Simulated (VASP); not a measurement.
# K16HCl15 (a cell with a defect) in VASP: notebook, part 3 of 3

VASP 6.6.1. The steps go on from the part before.

## (4) Single point, HSE06

Contents of POSCAR:

```
K16HCl15
1.0
   -6.3783478400      6.3783478400      6.3783478400
    6.3783478400     -6.3783478400      6.3783478400
    6.3783478400      6.3783478400     -6.3783478400
K Cl H
16 15 1
Direct
    0.0000000000      0.0000000000      0.0000000000
    0.0000000000      0.2500000000      0.7500000000
    0.0000000000      0.5000000000      0.5000000000
    0.0000000000      0.7500000000      0.2500000000
    0.2500000000      0.0000000000      0.7500000000
    0.2569734570      0.2570912890      0.4998821680
    0.2570912890      0.5000000000      0.2570912890
    0.2500000000      0.7500000000      0.0000000000
    0.5000000000      0.0000000000      0.5000000000
    0.5000000000      0.2570912890      0.2570912890
    0.5000000000      0.5000000000      0.0000000000
    0.5000000000      0.7429087110      0.7429087110
    0.7500000000      0.0000000000      0.2500000000
    0.7500000000      0.2500000000      0.0000000000
    0.7429087110      0.5000000000      0.7429087110
    0.7429087110      0.7429087110      0.5000000000
    0.0000000000      0.0000000000      0.5000000000
    0.0022258400      0.2511129200      0.2511129200
    0.0000000000      0.5000000000      0.0000000000
   -0.0022258400      0.7488870800      0.7488870800
    0.2511129200      0.0022258400      0.2511129200
    0.2511129200      0.2511129200      0.0022258400
    0.2511129200      0.5000000000      0.7488870800
    0.2511129200      0.7488870800      0.5000000000
    0.5000000000      0.0000000000      0.0000000000
    0.5000000000      0.2511129200      0.7488870800
    0.5000000000      0.7488870800      0.2511129200
    0.7488870800     -0.0022258400      0.7488870800
    0.7488870800      0.2511129200      0.5000000000
    0.7488870800      0.5000000000      0.2511129200
    0.7488870800      0.7488870800     -0.0022258400
    0.5163230670      0.5000000000      0.5163230670
```

Contents of INCAR.step1:

```
  PREC = Accurate
  ENCUT = 520
  EDIFF = 1E-5
  ISMEAR = -1
  SIGMA = 0.01
  LREAL = Auto
  LASPH = T
  NELM = 100
  ALGO = Normal
  ISIF = 2
  LWAVE = T
  LCHARG = F
  GGA = PE
  NBANDS = 147
  LUSENCCL = F
```

Contents of INCAR.step2:

```
  PREC = Accurate
  ENCUT = 520
  EDIFF = 1E-6
  ISMEAR = -1
  SIGMA = 0.01
  LREAL = Auto
  LASPH = T
  NELM = 100
  ALGO = Normal
  ISIF = 2
  LWAVE = F
  LCHARG = F
  GGA = PE
  LHFCALC = T
  HFSCREEN = 0.2079
  PRECFOCK = Fast
  ISTART = 1
  NBANDS = 147
  LUSENCCL = F
```

Contents of KPOINTS:

```
regular mesh
0
Gamma
  1 1 1
```

Potentials or basis: VASP PAW PBE potentials, release 64 (K_sv, Cl, H).

On the command line:

```sh
> cat potpaw_PBE.64/K_sv/POTCAR potpaw_PBE.64/Cl/POTCAR potpaw_PBE.64/H/POTCAR > POTCAR
> cp INCAR.step1 INCAR
> mpirun -np 1 vasp_gam > vasp.out
> cp INCAR.step2 INCAR
> mpirun -np 1 vasp_gam > vasp.out
```

OUTCAR:

```text
PREC = Accurate
   ENCUT = 520
   EDIFF = 1E-6
   ISMEAR = -1
   LREAL = Auto
   LASPH = T
   NELM = 100
   ISIF = 2
   GGA = PE
   LHFCALC = T
   HFSCREEN = 0.2079
   PRECFOCK = Fast
   ISTART = 1

 ion  position               nearest neighbor table
   1  0.000  0.000  0.000-  18 3.19  20 3.19  21 3.19  22 3.19  28 3.19  31 3.19
   2  0.000  0.250  0.750-  17 3.19  19 3.19  23 3.20  29 3.20  22 3.20  28 3.20
   3  0.000  0.500  0.500-  23 3.19  24 3.19  29 3.19  30 3.19  18 3.19  20 3.19
   4  0.000  0.750  0.250-  17 3.19  19 3.19  24 3.20  30 3.20  31 3.20  21 3.20
   5  0.250  0.000  0.750-  17 3.19  25 3.19  24 3.20  26 3.20  22 3.20  20 3.20
   6  0.257  0.257  0.500-  18 3.17  21 3.18  23 3.18  26 3.18
   7  0.257  0.500  0.257-  18 3.18  22 3.18  24 3.18  27 3.18
   8  0.250  0.750  0.000-  19 3.19  25 3.19  23 3.20  27 3.20  21 3.20  20 3.20
   9  0.500  0.000  0.500-  24 3.19  26 3.19  27 3.19  29 3.19  28 3.19  21 3.19
  10  0.500  0.257  0.257-  21 3.18  22 3.18  29 3.18  30 3.18
  11  0.500  0.500  0.000-  23 3.19  26 3.19  27 3.19  30 3.19  22 3.19  31 3.19
  12  0.500  0.743  0.743-  28 3.18  31 3.18  23 3.18  24 3.18
  13  0.750  0.000  0.250-  17 3.19  25 3.19  27 3.20  29 3.20  31 3.20  18 3.20
  14  0.750  0.250  0.000-  19 3.19  25 3.19  26 3.20  30 3.20  28 3.20  18 3.20
  15  0.743  0.500  0.743-  20 3.18  31 3.18  29 3.18  26 3.18
  16  0.743  0.743  0.500-  20 3.18  28 3.18  27 3.18  30 3.18
  17  0.000  0.000  0.500-   2 3.19   4 3.19   5 3.19  13 3.19
  18  0.002  0.251  0.251-   6 3.17   7 3.18   1 3.19   3 3.19  14 3.20  13 3.20
  19  0.000  0.500  0.000-   2 3.19   4 3.19   8 3.19  14 3.19
  20  0.998  0.749  0.749-  15 3.18  16 3.18   1 3.19   3 3.19   8 3.20   5 3.20
  21  0.251  0.002  0.251-  10 3.18   6 3.18   1 3.19   9 3.19   8 3.20   4 3.20
  22  0.251  0.251  0.002-   7 3.18  10 3.18   1 3.19  11 3.19   5 3.20   2 3.20
  23  0.251  0.500  0.749-  12 3.18   6 3.18  11 3.19   3 3.19   2 3.20   8 3.20
  24  0.251  0.749  0.500-   7 3.18  12 3.18   9 3.19   3 3.19   5 3.20   4 3.20
  25  0.500  0.000  0.000-   5 3.19   8 3.19  13 3.19  14 3.19
  26  0.500  0.251  0.749-  15 3.18   6 3.18  11 3.19   9 3.19  14 3.20   5 3.20
  27  0.500  0.749  0.251-   7 3.18  16 3.18  11 3.19   9 3.19  13 3.20   8 3.20
  28  0.749  0.998  0.749-  12 3.18  16 3.18   1 3.19   9 3.19  14 3.20   2 3.20
  29  0.749  0.251  0.500-  10 3.18  15 3.18   3 3.19   9 3.19  13 3.20   2 3.20
  30  0.749  0.500  0.251-  10 3.18  16 3.18  11 3.19   3 3.19  14 3.20   4 3.20
  31  0.749  0.749  0.998-  12 3.18  15 3.18   1 3.19  11 3.19  13 3.20   4 3.20
  32  0.516  0.500  0.516-

  LATTYP: Found a body centered cubic cell.
 ALAT       =    12.7566956800

  Lattice vectors:

 A1 = (  -6.3783478400,   6.3783478400,   6.3783478400)
 A2 = (   6.3783478400,  -6.3783478400,   6.3783478400)
 A3 = (   6.3783478400,   6.3783478400,  -6.3783478400)

Analysis of symmetry for initial positions (statically):
=====================================================================
 Subroutine PRICEL returns:
 Original cell was already a primitive cell.

 Routine SETGRP: Setting up the symmetry group for a
 body centered cubic supercell.

 Subroutine GETGRP returns: Found  2 space group operations
 (whereof  1 operations were pure point group operations)
 out of a pool of 48 trial point group operations.

The static configuration has the point symmetry C_1 .
 The point group associated with its full space group is C_1h.

Analysis of symmetry for dynamics (positions and initial velocities):
=====================================================================
[... 138 lines left out ...]
   PREC   = accura    normal or accurate (medium, high low for compatibility)
   ISTART =      1    job   : 0-new  1-cont  2-samecut
   ICHARG =      0    charge: 1-file 2-atom 10-const
   ISPIN  =      1    spin polarized calculation?
   LNONCOLLINEAR =      F non collinear calculations
   LSORBIT =      F    spin-orbit coupling
   LASPH  =      T    aspherical Exc in radial PAW
   ENCUT  =  520.0 eV  38.22 Ry    6.18 a.u.  20.54 20.54 20.54*2*pi/ulx,y,z
   NELM   =    100;   NELMIN=  2; NELMDL=  0     # of ELM steps
   EDIFF  = 0.1E-05   stopping-criterion for ELM
   LREAL  =      T    real-space projection
   EDIFFG = 0.1E-04   stopping-criterion for IOM
   NSW    =      0    number of steps for IOM
   IBRION =     -1    ionic relax: 0-MD 1-quasi-New 2-CG
   NFREE  =      0    steps in history (QN), initial steepest desc. (CG)
   ISIF   =      2    stress and relaxation
   ISYM   =      3    0-nonsym 1-usesym 2-fastsym
   POTIM  = 0.5000    time-step for ionic-motion
   TEBEG  =    0.0;   TEEND  =   0.0 temperature during run
   PSTRESS=    0.0 pullay stress
   NELECT =     250.0000    total number of electrons
   NUPDOWN=      -1.0000    fix difference up-down
   EMIN   =  10.00;   EMAX   =-10.00  energy-range for DOS
   EFERMI =   0.00;   METHOD = LEGACY
   ISMEAR =    -1;   SIGMA  =   0.01  broadening in eV -4-tet -1-fermi 0-gaus
   EFERMI_NEDOS =   21; number of points for ismear=-14 and -15
   IALGO  =     38    algorithm
   IMIX   =      1    mixing-type and parameters
     AMIX     =   0.40;   BMIX     =  1.00
     AMIX_MAG =   1.60;   BMIX_MAG =  1.00
  volume/ion in A,a.u.               =      32.44       218.89
  Fermi-wavevector in a.u.,A,eV,Ry     =   1.018576  1.924829 14.115996  1.037496
  Thomas-Fermi vector in A             =   2.152041
   LORBIT       =      0    0 simple, 1 ext, 2 COOP (PROOUT), +10 PAW based schemes
   GGA     = PE    functional components
   LHFCALC =     T    Hartree Fock is set to
   PRECFOCK=fast      Normal, Fast or Accurate (Low or Medium for compatibility)
   ENCUT4O =  -1.0   cutoff for four orbital integrals eV
   NKREDX  =     1    reduce k-point grid by
   NKREDY  =     1    reduce k-point grid by
   NKREDZ  =     1    reduce k-point grid by
   AEXX    =    0.2500 exact exchange contribution
   HFSCREEN=    0.2079 screening length (either q_TF or 0.3 A-1)
   HFSCREENC=   0.2079 screening length for correlation (either q_TF or 0.3 A-1)
   ENCUTFOCK=  -1.0 apply spherical cutoff to Coloumb kernel
   IVDW    =     0    specifies the selected vdW correction
   LEPSILON=     F    determine dielectric tensor
   LRPA    =     F    only Hartree local field effects (RPA)
 non-spin polarized calculation
  energy-cutoff  :      520.00
  volume of cell :     1037.97
 maximum number of plane-waves:     13990
 NGX is ok and might be reduce to    84
  NGX = 42; NGY = 42; NGZ = 42

 number of electron     249.9999991 magnetization

 Free energy of the ion-electron system (eV)
  ---------------------------------------------------
  ext. energy  EPLUGINS =         0.00000000
  ---------------------------------------------------
  free energy    TOTEN  =      -123.36848072 eV

  energy without entropy =     -123.36848072  energy(sigma->0) =     -123.36848072

 E-fermi :  -0.8148     XC(G=0):  -6.1148

 val. band max:       -1.1235483245   @ k =   0.0000   0.0000   0.0000
 cond. band min:       3.3694445534   @ k =   0.0000   0.0000   0.0000
 fundamental gap:      4.4929928779
 Fermi energy:        -0.8147850169

 k-point     1 :       0.0000    0.0000    0.0000
  band No.  band energies     occupation
      1     -32.6585      2.00000
      2     -32.5337      2.00000
      3     -32.5314      2.00000
      4     -32.5314      2.00000
      5     -32.5296      2.00000
      6     -32.4956      2.00000
[... 129 lines left out ...]
    136       5.6887      0.00000
    137       5.6893      0.00000
 [bands above 137 left out]

------------------------ aborting loop because EDIFF is reached ----------------------------------------

  FORCE on cell =-STRESS in cart. coord.  units (eV):
  Direction    XX          YY          ZZ          XY          YZ          ZX
  --------------------------------------------------------------------------------------
  -------------------------------------------------------------------------------------
  Total       -2.7190283     -2.6420740     -2.7133422      0.0000000     -0.0844989      0.0000000
  in kB       -4.1970073     -4.0782229     -4.1882304      0.0000000     -0.1304299      0.0000000
  external PRESSURE =      -4.1544869 kB  Pullay stress =       0.0000000 kB

 VOLUME and BASIS-vectors are now :
 -----------------------------------------------------------------------------
  energy-cutoff  :      520.00
  volume of cell :     1037.97
      direct lattice vectors                 reciprocal lattice vectors
    -6.378347840  6.378347840  6.378347840     0.000000000  0.078390206  0.078390206
     6.378347840 -6.378347840  6.378347840     0.078390206  0.000000000  0.078390206
     6.378347840  6.378347840 -6.378347840     0.078390206  0.078390206  0.000000000

 POSITION                                       TOTAL-FORCE (eV/Angst)
 -----------------------------------------------------------------------------------
      0.00000      0.00000      0.00000        -0.014055     -0.003433     -0.013800
      6.37835      3.18917     -3.18917         0.000486     -0.010135     -0.000016
      6.37835      0.00000      0.00000         0.014055     -0.003433     -0.013800
      6.37835     -3.18917      3.18917        -0.000486     -0.010135     -0.000016
      3.18917      6.37835     -3.18917         0.000000      0.000600      0.000232
      3.18917      3.18767      0.09046         0.000000      0.040326      0.007548
[... 24 lines left out ...]
      6.36415      6.36415      3.18917         0.029001      0.013016      0.000096
      3.18917      3.39740      3.18917        -0.000000     -0.151955      0.000016
 -----------------------------------------------------------------------------------
    total drift:                                0.000001      0.000018      0.000547

  FREE ENERGIE OF THE ION-ELECTRON SYSTEM (eV)
  ---------------------------------------------------
  free  energy   TOTEN  =      -123.3684807166 eV

  energy  without entropy=     -123.3684807166  energy(sigma->0) =     -123.36848072
```

It took 4.2 min on 1 × NVIDIA H100 80GB with 1 thread of AMD EPYC 7R13 (Zen 3), shared host; peak memory 1.8 GiB.

Results:

```yaml
Free_energy: -123.3685 eV
Pressure: -0.4 GPa
Largest_force: 0.152 eV/Å
Band_gap_on_the_k_mesh: 4.49 eV
```

Forces in eV/Å, atoms in the order of the input:
```
K   -0.014 -0.003 -0.014
K    0.000 -0.010  0.000
K    0.014 -0.003 -0.014
K    0.000 -0.010  0.000
K    0.000  0.001  0.000
K    0.000  0.040  0.008
K    0.000 -0.033  0.000
K    0.000 -0.010  0.000
K    0.014 -0.003  0.014
K    0.007  0.038  0.000
K   -0.014 -0.003  0.014
K   -0.007  0.038  0.000
K    0.000  0.001  0.000
K    0.000 -0.010  0.000
K    0.000 -0.016  0.000
K    0.000  0.038 -0.007
Cl   0.000  0.000  0.000
Cl   0.000  0.009  0.023
Cl   0.000  0.030  0.000
Cl   0.000  0.013  0.029
Cl  -0.001 -0.005 -0.001
Cl   0.023  0.010  0.000
Cl   0.001 -0.005 -0.001
Cl  -0.023  0.010  0.000
Cl   0.000  0.001  0.000
Cl   0.000  0.012 -0.029
Cl   0.000  0.010 -0.023
Cl   0.001 -0.004  0.001
Cl  -0.029  0.013  0.000
Cl  -0.001 -0.004  0.001
Cl   0.029  0.013  0.000
H    0.000 -0.152  0.000
```

Caveat: the k points lie up to 0.70 Å⁻¹ apart; the PAW data sets were made with another functional, which shifts forces and pressure a little.

## (5) Single point, HSE06

Edit POSCAR of step 4 so:

```diff
@@ -13,3 +13,3 @@
     0.2500000000      0.0000000000      0.7500000000
-    0.2569734570      0.2570912890      0.4998821680
+    0.2567456480      0.2570912890      0.4996543590
     0.2570912890      0.5000000000      0.2570912890
@@ -39,2 +39,2 @@
     0.7488870800      0.7488870800     -0.0022258400
-    0.5163230670      0.5000000000      0.5163230670
+    0.5478809980      0.5000000000      0.5478809980
```

Contents of INCAR.step1:

```
SYSTEM = K16HCl15
  PREC = Accurate
  ENCUT = 520
  EDIFF = 1E-5
  ISMEAR = -1
  SIGMA = 0.01
  LREAL = Auto
  LASPH = .TRUE.
  NELM = 80
  ALGO = Normal
  ISIF = 2
  LWAVE = .TRUE.
  LCHARG = .FALSE.
  NBANDS = 147
  GGA = PE
  LUSENCCL = .FALSE.
```

Contents of INCAR.step2:

```
SYSTEM = K16HCl15
  PREC = Accurate
  ENCUT = 520
  EDIFF = 1E-6
  ISMEAR = -1
  SIGMA = 0.01
  LREAL = Auto
  LASPH = .TRUE.
  NELM = 80
  ALGO = Normal
  ISIF = 2
  LWAVE = .FALSE.
  LCHARG = .FALSE.
  GGA = PE
  LHFCALC = .TRUE.
  HFSCREEN = 0.2079
  PRECFOCK = Fast
  NBANDS = 147
  ISTART = 1
  LUSENCCL = .FALSE.
```

Contents of KPOINTS:

```
regular mesh
0
G
  1 1 1
  0 0 0
```

On the command line:

```sh
> cat potpaw_PBE.64/K_sv/POTCAR potpaw_PBE.64/Cl/POTCAR potpaw_PBE.64/H/POTCAR > POTCAR
> cp INCAR.step1 INCAR
> mpirun -np 1 vasp_gam > vasp.out
> cp INCAR.step2 INCAR
> mpirun -np 1 vasp_gam > vasp.out
```

Run time: 4 min. Hardware: 1 × NVIDIA H100 80GB with 1 thread of AMD EPYC 7R13 (Zen 3), shared host; peak memory 1.8 GiB.

The run converged. Its results:

```yaml
Free_energy: -123.2220 eV
Pressure: -0.4 GPa
Largest_force: 0.642 eV/Å
Band_gap_on_the_k_mesh: 4.38 eV
```

Forces in eV/Å, atoms in the order of the input:
```
K   -0.040 -0.010 -0.039
K    0.004 -0.029  0.000
K    0.040 -0.010 -0.039
K   -0.004 -0.029  0.000
K    0.000  0.002  0.001
K    0.000  0.115 -0.005
K    0.000 -0.147  0.001
K    0.000 -0.029 -0.004
K    0.040 -0.010  0.039
K   -0.006  0.107  0.000
K   -0.040 -0.010  0.039
K    0.006  0.107  0.000
K    0.000  0.002 -0.001
K    0.000 -0.030  0.004
K    0.000  0.214 -0.001
K    0.000  0.106  0.006
Cl   0.000  0.001  0.000
Cl   0.000  0.031  0.065
Cl   0.000  0.089  0.000
Cl   0.000  0.031  0.085
Cl   0.006 -0.013  0.006
Cl   0.065  0.033  0.000
Cl  -0.006 -0.013  0.006
Cl  -0.065  0.033  0.000
Cl   0.000  0.002  0.000
Cl   0.000  0.029 -0.085
Cl   0.000  0.033 -0.065
Cl  -0.006 -0.012 -0.006
Cl  -0.085  0.031  0.000
Cl   0.006 -0.012 -0.006
Cl   0.085  0.031  0.000
H    0.000 -0.642  0.000
```

Stress tensor (GPa, compression positive):
```
-0.41  0.00  0.00
 0.00 -0.30 -0.01
 0.00 -0.01 -0.41
```

Levels at points of the mesh, in eV from the valence-band top:
```csv
k point,band 122,band 123,band 124,band 125,band 126,band 127,band 128,band 129
"(0.00, 0.00, 0.00)",-2.08,-2.08,-2.08,0.00,4.38,5.73,5.86,5.86
```

Caveat: the k points lie up to 0.70 Å⁻¹ apart; the PAW data sets were made with another functional, which shifts forces and pressure a little.

## (6) Single point, HSE06

Edit POSCAR of step 5 so:

```diff
@@ -13,3 +13,3 @@
     0.2500000000      0.0000000000      0.7500000000
-    0.2567456480      0.2570912890      0.4996543590
+    0.2566199600      0.2570912890      0.4995286710
     0.2570912890      0.5000000000      0.2570912890
@@ -39,2 +39,2 @@
     0.7488870800      0.7488870800     -0.0022258400
-    0.5478809980      0.5000000000      0.5478809980
+    0.5652922700      0.5000000000      0.5652922700
```

Contents of INCAR.step1:

```
SYSTEM = K16HCl15
PREC = Accurate
ENCUT = 520
EDIFF = 1E-5
ISMEAR = -1
SIGMA = 0.01
LREAL = Auto
LASPH = .True.
NELM = 80
ALGO = Normal
ISIF = 2
LWAVE = .True.
NBANDS = 147
GGA = PE
LUSENCCL = .False.
```

Contents of INCAR.step2:

```
SYSTEM = K16HCl15
PREC = Accurate
ENCUT = 520
EDIFF = 1E-6
ISMEAR = -1
SIGMA = 0.01
LREAL = Auto
LASPH = .True.
NELM = 80
ALGO = Normal
ISIF = 2
LWAVE = .False.
LCHARG = .True.
GGA = PE
LHFCALC = .True.
HFSCREEN = 0.2079
PRECFOCK = Fast
LELF = .True.
LVHAR = .True.
NBANDS = 147
ISTART = 1
LUSENCCL = .False.
```

Contents of KPOINTS:

```
Automatic mesh
0
Gamma
  1 1 1
  0 0 0
```

Potentials or basis: VASP PAW PBE potentials, release 64 (K_sv, Cl, H).

On the command line:

```sh
> cat potpaw_PBE.64/K_sv/POTCAR potpaw_PBE.64/Cl/POTCAR potpaw_PBE.64/H/POTCAR > POTCAR
> cp INCAR.step1 INCAR
> mpirun -np 1 vasp_gam > vasp.out
> cp INCAR.step2 INCAR
> mpirun -np 1 vasp_gam > vasp.out
```

Run time: 3.9 min. Hardware: 1 × NVIDIA H100 80GB with 1 thread of AMD EPYC 7R13 (Zen 3), shared host; peak memory 1.8 GiB.

Results (log left out):

| Item | Value |
| --- | --- |
| Free energy | -123.0235 eV |
| Pressure | -0.3 GPa |
| Largest force | 1.193 eV/Å |
| Band gap on the k mesh | 4.26 eV |

Forces on the atoms (eV/Å):
```
K   -0.053 -0.012 -0.052
K    0.008 -0.039  0.000
K    0.053 -0.012 -0.052
K   -0.008 -0.039  0.000
K    0.000  0.002  0.001
K    0.000  0.152 -0.016
K    0.000 -0.209  0.001
K    0.000 -0.039 -0.008
K    0.053 -0.012  0.052
K   -0.019  0.140  0.000
K   -0.053 -0.012  0.052
K    0.019  0.140  0.000
K    0.000  0.002 -0.001
K    0.000 -0.040  0.008
K    0.000  0.645 -0.001
K    0.000  0.140  0.018
Cl   0.000  0.001  0.000
Cl   0.000  0.042  0.083
Cl   0.000  0.123  0.000
Cl   0.000  0.039  0.116
Cl   0.012 -0.017  0.011
Cl   0.084  0.045 -0.001
Cl  -0.012 -0.017  0.011
Cl  -0.084  0.045 -0.001
Cl   0.000  0.002  0.000
Cl   0.000  0.036 -0.116
Cl   0.000  0.045 -0.084
Cl  -0.011 -0.016 -0.012
Cl  -0.116  0.039  0.000
Cl   0.011 -0.016 -0.012
Cl   0.116  0.039  0.000
H    0.000 -1.193  0.000
```

Stress tensor (GPa, compression positive):
```
-0.41  0.00  0.00
 0.00 -0.15 -0.01
 0.00 -0.01 -0.40
```

Levels at points of the mesh, in eV from the valence-band top:
| k point | band 121 | band 122 | band 123 | band 124 | band 125 | band 126 | band 127 | band 128 | band 129 | band 130 |
| --- | --- | --- | --- | --- | --- | --- | --- | --- | --- | --- |
| (0.00, 0.00, 0.00) | -2.34 | -2.17 | -2.16 | -2.16 | 0.00 | 4.26 | 5.51 | 5.75 | 5.75 | 5.78 |

Caveat: the k points lie up to 0.70 Å⁻¹ apart; the PAW data sets were made with another functional, which shifts forces and pressure a little.

## (7) Summary

```tsv
cell	gap on the mesh (eV)	pressure (GPa)	largest force (eV/Å)
as given, atomic positions A	4.38	-0.4	0.64
as given, atomic positions B	4.45	-0.4	0.35
as given, atomic positions C	4.49	-0.4	0.15
as given, atomic positions D	4.38	-0.4	0.64
as given, atomic positions E	4.26	-0.3	1.19
```

Alike in all rows: task single point; level HSE06; potentials or basis VASP PAW PBE potentials, release 64 (K_sv, Cl, H); no spin polarisation; k mesh 1 × 1 × 1; cutoff (eV) 520; smearing fermi-dirac 0.01 eV.

Caveats: all runs use coarse meshes; the PAW data sets were made with another functional, which shifts forces and pressure a little.

Absolute energies hang on the potentials; compare differences alone.
